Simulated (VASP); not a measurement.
# YHg2 (P6/mmm) in VASP: further runs, part 2 of 2

VASP 6.6.1. Earlier steps stand in the parts before.

### Step 5. Single point, r2SCAN

This run uses another cell than the first one, of 23.87 Å³/atom, 1.064 times its volume.

Input file POSCAR:

```
YHg2
1.0
    4.8645122576      0.0000000000      0.0000000000
   -2.4322561288      4.2127911921      0.0000000000
    0.0000000000      0.0000000000      3.4949471500
Y Hg
1 2
Direct
    0.0000000000      0.0000000000      0.0000000000
    0.3333333333      0.6666666667      0.5000000000
    0.6666666667      0.3333333333      0.5000000000
```

Input file INCAR.step1:

```
PREC     = Accurate       # precision mode
ENCUT    = 520            # plane-wave cutoff, eV
ISMEAR   = -1             # smearing method
SIGMA    = 0.1            # smearing width, eV
LREAL    = F              # projectors in reciprocal space
LASPH    = T              # aspherical terms in the spheres
NELM     = 60             # most SCF steps
NBANDS   = 24             # bands
GGA      = PE             # functional
ALGO     = Normal         # electronic algorithm
EDIFF    = 1E-4           # SCF threshold, eV
LWAVE    = T              # write WAVECAR
LCHARG   = F              # write CHGCAR
```

Input file INCAR.step2:

```
PREC     = Accurate       # precision mode
ENCUT    = 520            # plane-wave cutoff, eV
EDIFF    = 1E-6           # SCF threshold, eV
ISMEAR   = -1             # smearing method
SIGMA    = 0.1            # smearing width, eV
LREAL    = F              # projectors in reciprocal space
LASPH    = T              # aspherical terms in the spheres
NELM     = 60             # most SCF steps
ALGO     = Normal         # electronic algorithm
ISIF     = 2              # what is computed and relaxed
LWAVE    = F              # write WAVECAR
LCHARG   = F              # write CHGCAR
METAGGA  = R2SCAN         # meta-GGA
LMIXTAU  = T            
NBANDS   = 24             # bands
ISTART   = 1
```

Input file KPOINTS:

```
regular mesh
0
Gamma
  8 8 10
```

Potentials or basis: VASP PAW PBE potentials, release 64 (Y_sv, Hg).

Command:

```
> cat potpaw_PBE.64/Y_sv/POTCAR potpaw_PBE.64/Hg/POTCAR > POTCAR
> cp INCAR.step1 INCAR
> mpirun -np 1 vasp_std > vasp.out
> cp INCAR.step2 INCAR
> mpirun -np 1 vasp_std > vasp.out
```

OUTCAR:

```text
PREC = Accurate
   ENCUT = 520
   EDIFF = 1E-6
   ISMEAR = -1
   LREAL = F
   LASPH = T
   NELM = 60
   ISIF = 2
   METAGGA = R2SCAN
   ISTART = 1

 ion  position               nearest neighbor table
   1  0.000  0.000  0.000-   2 3.31   3 3.31   2 3.31   3 3.31   2 3.31   2 3.31   3 3.31   3 3.31
                             3 3.31   3 3.31   2 3.31   2 3.31
   2  0.333  0.667  0.500-   3 2.81   3 2.81   3 2.81   1 3.31   1 3.31   1 3.31   1 3.31   1 3.31
                             1 3.31
   3  0.667  0.333  0.500-   2 2.81   2 2.81   2 2.81   1 3.31   1 3.31   1 3.31   1 3.31   1 3.31
                             1 3.31

  LATTYP: Found a hexagonal cell.
 ALAT       =     4.8645122576
 C/A-ratio  =     0.7184578772

  Lattice vectors:

 A1 = (   4.8645122576,   0.0000000000,   0.0000000000)
 A2 = (  -2.4322561288,   4.2127911921,   0.0000000000)
 A3 = (   0.0000000000,   0.0000000000,   3.4949471500)

Analysis of symmetry for initial positions (statically):
=====================================================================
 Subroutine PRICEL returns:
 Original cell was already a primitive cell.

 Routine SETGRP: Setting up the symmetry group for a
 hexagonal supercell.

 Subroutine GETGRP returns: Found 24 space group operations
 (whereof 24 operations were pure point group operations)
 out of a pool of 24 trial point group operations.

The static configuration has the point symmetry D_6h.

Analysis of symmetry for dynamics (positions and initial velocities):
=====================================================================
 Subroutine PRICEL returns:
 Original cell was already a primitive cell.

 Routine SETGRP: Setting up the symmetry group for a
 hexagonal supercell.

 Subroutine GETGRP returns: Found 24 space group operations
 (whereof 24 operations were pure point group operations)
 out of a pool of 24 trial point group operations.

The dynamic configuration has the point symmetry D_6h.
[... 110 lines left out ...]
   TEBEG  =    0.0;   TEEND  =   0.0 temperature during run
   PSTRESS=    0.0 pullay stress
   NELECT =      35.0000    total number of electrons
   NUPDOWN=      -1.0000    fix difference up-down
   EMIN   =  10.00;   EMAX   =-10.00  energy-range for DOS
   EFERMI =   0.00;   METHOD = LEGACY
   ISMEAR =    -1;   SIGMA  =   0.10  broadening in eV -4-tet -1-fermi 0-gaus
   EFERMI_NEDOS =   21; number of points for ismear=-14 and -15
   IALGO  =     38    algorithm
   IMIX   =      4    mixing-type and parameters
     AMIX     =   0.40;   BMIX     =  1.00
     AMIX_MAG =   1.60;   BMIX_MAG =  1.00
  volume/ion in A,a.u.               =      23.87       161.11
  Fermi-wavevector in a.u.,A,eV,Ry     =   1.289479  2.436762 22.623165  1.662756
  Thomas-Fermi vector in A             =   2.421369
   LORBIT       =      0    0 simple, 1 ext, 2 COOP (PROOUT), +10 PAW based schemes
   METAGGA = R2SCAN    functional components
   LHFCALC =     F    Hartree Fock is set to
   AEXX    =    0.0000 exact exchange contribution
   IVDW    =     0    specifies the selected vdW correction
   LEPSILON=     F    determine dielectric tensor
   LRPA    =     F    only Hartree local field effects (RPA)
 non-spin polarized calculation
  energy-cutoff  :      520.00
  volume of cell :       71.62
 maximum number of plane-waves:      1946
   NGX = 19   NGY = 19   NGZ = 13

 number of electron      34.9999994 magnetization

 Free energy of the ion-electron system (eV)
  ---------------------------------------------------
  ext. energy  EPLUGINS =         0.00000000
  ---------------------------------------------------
  free energy    TOTEN  =      -120.50301901 eV

  energy without entropy =     -120.44850458  energy(sigma->0) =     -120.47576180

 E-fermi :   4.0015     XC(G=0): -11.5767

 val. band max:        3.9845937828   @ k =   0.2500   0.1250   0.3000
 cond. band min:       4.0034149007   @ k =   0.2500   0.0000   0.1000
 fundamental gap:      0.0188211179
 Fermi energy:         4.0014582994

 k-point     1 :       0.0000    0.0000    0.0000
  band No.  band energies     occupation
      1     -41.0278      2.00000
      2     -20.3520      2.00000
      3     -20.3520      2.00000
      4     -20.1436      2.00000
      5      -5.5839      2.00000
      6      -4.5147      2.00000
[... 637 lines left out ...]
     23       8.2677      0.00000
     24       9.5215      0.00000

 [... further k-points ...]
[... 5 lines left out ...]
  --------------------------------------------------------------------------------------
  -------------------------------------------------------------------------------------
  Total        0.2346489      0.2346489      0.1116559      0.0000000     -0.0000000      0.0000000
  in kB        5.2490321      5.2490321      2.4977118      0.0000000     -0.0000000      0.0000000
  external PRESSURE =       4.3319254 kB  Pullay stress =       0.0000000 kB

 VOLUME and BASIS-vectors are now :
 -----------------------------------------------------------------------------
  energy-cutoff  :      520.00
  volume of cell :       71.62
      direct lattice vectors                 reciprocal lattice vectors
     4.864512258  0.000000000  0.000000000     0.205570455  0.118686158  0.000000000
    -2.432256129  4.212791192  0.000000000     0.000000000  0.237372316  0.000000000
     0.000000000  0.000000000  3.494947150     0.000000000  0.000000000  0.286127360

 POSITION                                       TOTAL-FORCE (eV/Angst)
 -----------------------------------------------------------------------------------
      0.00000      0.00000      0.00000         0.000000      0.000000     -0.000000
     -0.00000      2.80853      1.74747        -0.000000      0.000000      0.000000
      2.43226      1.40426      1.74747         0.000000     -0.000000     -0.000000
 -----------------------------------------------------------------------------------
    total drift:                                0.000000      0.000000     -0.000000

  FREE ENERGIE OF THE ION-ELECTRON SYSTEM (eV)
  ---------------------------------------------------
  free  energy   TOTEN  =      -120.5030190085 eV

  energy  without entropy=     -120.4485045841  energy(sigma->0) =     -120.47576180
```

OUTCAR.step1:

```text
PREC = Accurate
   ENCUT = 520
   ISMEAR = -1
   LREAL = F
   LASPH = T
[... 875 lines left out ...]
      0.00000      0.00000      0.00000         0.000000      0.000000      0.000000
     -0.00000      2.80853      1.74747         0.000000     -0.000000     -0.000000
      2.43226      1.40426      1.74747        -0.000000      0.000000      0.000000
 -----------------------------------------------------------------------------------
    total drift:                                0.000000     -0.000000     -0.000000

  FREE ENERGIE OF THE ION-ELECTRON SYSTEM (eV)
  ---------------------------------------------------
  free  energy   TOTEN  =        -8.0504606841 eV

  energy  without entropy=       -7.9906034403  energy(sigma->0) =       -8.02053206
```

OSZICAR.step1:

```text
N       E                     dE             d eps       ncg     rms          rms(c)
DAV:   1     0.244007858030E+03    0.24401E+03   -0.17730E+04  2880   0.142E+03
DAV:   2     0.183346702011E+00   -0.24382E+03   -0.23342E+03  3136   0.363E+02
DAV:   3    -0.845987206018E+01   -0.86432E+01   -0.85626E+01  4272   0.640E+01
DAV:   4    -0.859924397883E+01   -0.13937E+00   -0.13924E+00  3408   0.631E+00
DAV:   5    -0.860173016853E+01   -0.24862E-02   -0.24861E-02  3760   0.647E-01    0.260E+01
DAV:   6    -0.813332312255E+01    0.46841E+00   -0.97931E-01  3208   0.886E+00    0.159E+01
DAV:   7    -0.805531882542E+01    0.78004E-01   -0.50037E-01  3528   0.445E+00    0.355E+00
DAV:   8    -0.805181739083E+01    0.35014E-02   -0.38647E-02  3480   0.139E+00    0.532E-01
DAV:   9    -0.805041580285E+01    0.14016E-02   -0.68615E-03  3368   0.523E-01    0.146E-01
DAV:  10    -0.805046068405E+01   -0.44881E-04   -0.47735E-04  3552   0.113E-01
   1 F= -.80504607E+01 E0= -.80205321E+01  d E =-.598572E-01
```

It took 8.1 min on 1 thread of Oxide Virtual Turin-like, shared host; peak memory 0.24 GiB.

What came out:

* Free energy: -120.5030 eV
* Pressure: 0.4 GPa

Levels at points of the mesh, in eV from the Fermi level:
| k point | band 14 | band 15 | band 16 | band 17 | band 18 | band 19 | band 20 | band 21 |
| --- | --- | --- | --- | --- | --- | --- | --- | --- |
| (0.00, 0.00, 0.00) | -7.22 | -7.22 | -0.94 | -0.94 | -0.08 | 0.30 | 3.47 | 3.47 |
| (0.50, 0.00, 0.00) | -6.98 | -6.09 | -5.82 | -0.81 | -0.45 | 1.71 | 2.12 | 2.46 |
| (0.00, 0.00, 0.50) | -6.74 | -5.51 | -3.55 | 0.99 | 0.99 | 2.43 | 2.43 | 2.76 |
| (0.50, 0.00, 0.50) | -6.69 | -4.86 | -3.38 | -1.51 | -0.86 | -0.79 | 2.88 | 3.13 |

Caveat: the PAW data sets were made with another functional, which shifts forces and pressure a little; spin-orbit coupling is left out, which moves the levels of the heavy elements.

### Step 6. Single point, r2SCAN

This run uses another cell than the first one, of 24.35 Å³/atom, 1.085 times its volume.

Input file POSCAR:

```
YHg2
1.0
    4.8967285071     -0.0000000029      0.0000000000
   -2.4483642510      4.2406912840      0.0000000000
    0.0000000000      0.0000000000      3.5180931700
Y Hg
1 2
Direct
    0.0000000000      0.0000000000      0.0000000000
    0.3333333333      0.6666666667      0.5000000000
    0.6666666667      0.3333333333      0.5000000000
```

Input file INCAR.step1:

```
PREC = Accurate
ENCUT = 520
ISMEAR = -1
SIGMA = 0.1
LREAL = F
LASPH = T
NELM = 60
NBANDS = 24
GGA = PE
ALGO = Normal
EDIFF = 1E-4
LWAVE = T
LCHARG = F
```

Input file INCAR.step2:

```
PREC = Accurate
ENCUT = 520
EDIFF = 1E-6
ISMEAR = -1
SIGMA = 0.1
LREAL = F
LASPH = T
NELM = 60
ALGO = Normal
ISIF = 2
LWAVE = F
LCHARG = F
METAGGA = R2SCAN
LMIXTAU = T
NBANDS = 24
ISTART = 1
```

KPOINTS is that of step 5.

Potentials or basis: VASP PAW PBE potentials, release 64 (Y_sv, Hg).

Command:

```
> cat potpaw_PBE.64/Y_sv/POTCAR potpaw_PBE.64/Hg/POTCAR > POTCAR
> cp INCAR.step1 INCAR
> mpirun -np 1 vasp_std > vasp.out
> cp INCAR.step2 INCAR
> mpirun -np 1 vasp_std > vasp.out
```

It took 9.6 min on 1 thread of Oxide Virtual Turin-like, shared host; peak memory 0.24 GiB.

The run converged. Its results:

* Free energy: -120.5005 eV
* Pressure: -1.1 GPa

Stress tensor (GPa, compression positive):
```
-1.14  0.00  0.00
 0.00 -1.14  0.00
 0.00  0.00 -0.89
```

Levels at points of the mesh, in eV from the Fermi level:
```
           k point  band 15  band 16  band 17  band 18  band 19  band 20
(0.00, 0.00, 0.00)    -7.18    -0.91    -0.91    -0.08     0.22     3.40
(0.50, 0.00, 0.00)    -6.02    -5.81    -0.80    -0.47     1.67     2.08
(0.00, 0.00, 0.50)    -5.50    -3.48     0.96     0.96     2.38     2.38
(0.50, 0.00, 0.50)    -4.84    -3.37    -1.46    -0.84    -0.76     2.82
```

Caveat: the PAW data sets were made with another functional, which shifts forces and pressure a little; spin-orbit coupling is left out, which moves the levels of the heavy elements.

### Step 7. Overview

```tsv
cell	gap on the mesh (eV)	pressure (GPa)
a = 4.765, b = 4.765, c = 3.424 Å, angles 90.0, 90.0, 120.0°, 3 atoms	none	6.2
a = 4.799, b = 4.799, c = 3.448 Å, angles 90.0, 90.0, 120.0°, 3 atoms	none	4.0
a = 4.832, b = 4.832, c = 3.471 Å, angles 90.0, 90.0, 120.0°, 3 atoms	none	2.1
a = 4.865, b = 4.865, c = 3.495 Å, angles 90.0, 90.0, 120.0°, 3 atoms	none	0.4
a = 4.897, b = 4.897, c = 3.518 Å, angles 90.0, 90.0, 120.0°, 3 atoms	none	-1.1
```

Alike in all rows: task single point; level r2SCAN; potentials or basis VASP PAW PBE potentials, release 64 (Y_sv, Hg); no spin polarisation; k mesh 8 × 8 × 10; cutoff (eV) 520; smearing fermi-dirac 0.1 eV.

Caveats: the PAW data sets were made with another functional, which shifts forces and pressure a little; spin-orbit coupling is left out, which moves the levels of the heavy elements.

Absolute energies hang on the potentials; compare differences alone.
